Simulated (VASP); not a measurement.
Here is a VASP 6.6.1 calculation.

File INCAR:

```
SYSTEM = La2Al3Ge
PREC     = Accurate       ! precision mode
ENCUT    = 520            ! plane-wave cutoff, eV
EDIFF    = 1E-6           ! SCF threshold, eV
ISMEAR   = 1              ! smearing method
SIGMA    = 0.05           ! smearing width, eV
LREAL    = .False.        ! projectors in reciprocal space
LASPH    = .True.         ! aspherical terms in the spheres
NELM     = 60             ! most SCF steps
ALGO     = Normal         ! electronic algorithm
ISIF     = 2              ! what is computed and relaxed
LWAVE    = .False.        ! write WAVECAR
LCHARG   = .False.        ! write CHGCAR
GGA      = PS             ! functional
NBANDS   = 32             ! bands
```

Contents of KPOINTS:

```
Automatic mesh
0
Gamma
  6 6 3
  0 0 0
```

Contents of POSCAR:

```
La2Al3Ge
1.0
    4.4838279360      0.0000000000      0.0000000000
   -2.2419134582      3.8831087671      0.0000000000
    0.0000000000      0.0000000000      9.0501853731
La Al Ge
2 3 1
Direct
    0.6666666667      0.3333333333      0.2494100000
    0.6666666667      0.3333333333      0.7505900000
    0.0000000000      0.0000000000      0.5000000000
    0.3333333333      0.6666666667      0.0000000000
    0.3333333333      0.6666666667      0.5000000000
    0.0000000000      0.0000000000      0.0000000000
```

Potentials or basis: VASP PAW PBE potentials, release 64 (La, Al, Ge_d).

Run with:

```console
$ cat potpaw_PBE.64/La/POTCAR potpaw_PBE.64/Al/POTCAR potpaw_PBE.64/Ge_d/POTCAR > POTCAR
$ mpirun -np 1 vasp_std > vasp.out
```

(1) What does it give for the largest force?

(2) Estimate the pressure.

(3) What does it give for the band gap on the k mesh?

Answers

(1) 0.062 eV/Å.

(2) -5.6 GPa.

(3) zero (an odd number of electrons rules out a gap without spin polarisation).

Caveat: the cell stands under tension; the PAW data sets were made with another functional, which shifts forces and pressure a little; spin-orbit coupling is left out, which moves the levels of the heavy elements.

Timing: the PBEsol single point behind this (6 atoms in its input) needed 45 s of wall time on one MPI rank of Intel Xeon 6975P-C (Granite Rapids). The host was shared with other jobs.
